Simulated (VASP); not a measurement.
# AlIr: energy at fixed spin moment

AlIr, Pm-3m (no. 221), 2 atoms in the cell. LDA, fixed spin moment; PAW potentials Ir, Al (LDA set).

Volume against the source cell: 1.

## Input

INCAR.step1:
```
  PREC = Accurate
  ENCUT = 450
  EDIFF = 1E-7
  NELM = 200
  ALGO = Normal
  ISMEAR = 1
  SIGMA = 0.1
  LREAL = F
  LASPH = T
  LMAXMIX = 4
  LORBIT = 11
  LWAVE = F
  LCHARG = F
  GGA = CA
  VOSKOWN = 1
  ISPIN = 2
  ISIF = 2
  NUPDOWN = 0.0
  MAGMOM = 0 0
```

INCAR.step2, as INCAR.step1 but for:
```
- NUPDOWN = 0.0
- MAGMOM = 0 0
+ NUPDOWN = 0.13
+ MAGMOM = 0.13 0
```

INCAR.step3 to INCAR.step9 change the same tags again: MAGMOM = 0.26 0, 0.39 0, 0.52 0, 0.65 0, 0.78 0, 0.91 0, 1.04 0; NUPDOWN = 0.26, 0.39, 0.52, 0.65, 0.78, 0.91, 1.04.

INCAR.step10, as INCAR.step9 but for:
```
- NUPDOWN = 1.04
```

KPOINTS:
```
k-points
0
Gamma
  14 14 14
```

POSCAR:
```
AlIr
1.0
    2.9945548500      0.0000000000      0.0000000000
    0.0000000000      2.9945548500      0.0000000000
    0.0000000000      0.0000000000      2.9945548500
Ir Al
1 1
Direct
    0.5000000000      0.5000000000      0.5000000000
    0.0000000000      0.0000000000      0.0000000000
```

Commands (each step's output is kept before the next begins):
```
cat potpaw_LDA.64/Ir/POTCAR potpaw_LDA.64/Al/POTCAR > POTCAR
cp INCAR.step1 INCAR
mpirun -np 4 vasp_std > vasp.out
rm WAVECAR CHG
cp INCAR.step2 INCAR
mpirun -np 4 vasp_std > vasp.out
rm WAVECAR CHG
cp INCAR.step3 INCAR
mpirun -np 4 vasp_std > vasp.out
rm WAVECAR CHG
cp INCAR.step4 INCAR
mpirun -np 4 vasp_std > vasp.out
rm WAVECAR CHG
cp INCAR.step5 INCAR
mpirun -np 4 vasp_std > vasp.out
rm WAVECAR CHG
cp INCAR.step6 INCAR
mpirun -np 4 vasp_std > vasp.out
rm WAVECAR CHG
cp INCAR.step7 INCAR
mpirun -np 4 vasp_std > vasp.out
rm WAVECAR CHG
cp INCAR.step8 INCAR
mpirun -np 4 vasp_std > vasp.out
rm WAVECAR CHG
cp INCAR.step9 INCAR
mpirun -np 4 vasp_std > vasp.out
rm WAVECAR CHG
cp INCAR.step10 INCAR
mpirun -np 4 vasp_std > vasp.out
```

## Result

- Moment at the minimum, by a parabola in the squared moment through the lowest point and its neighbours (muB per cell): 0.00
- Energy there by the same parabola, against the smallest moment (meV/atom): 0.0
- Moment left free (muB per cell): 0.00
- Energy at the first moment above zero (meV/atom): 9.8

Energy at fixed total moment:

| Moment (muB per cell) | Energy (meV/atom) | Pressure (GPa) |
|---|---|---|
| 0.00 | 0.0 | -5.1 |
| 0.13 | 9.8 | -4.8 |
| 0.26 | 40.9 | -3.9 |
| 0.39 | 84.4 | -2.8 |
| 0.52 | 138.6 | -1.6 |
| 0.65 | 200.8 | -0.3 |
| 0.78 | 270.1 | 1.1 |
| 0.91 | 345.7 | 2.6 |
| 1.04 | 427.6 | 4.2 |

Limits: Only the total moment is fixed, so points can lie on different arrangements of the site moments.

VASP 6.6.1 took 78 s on 4 cores (Intel Xeon 6975P-C (Granite Rapids)), a shared host.
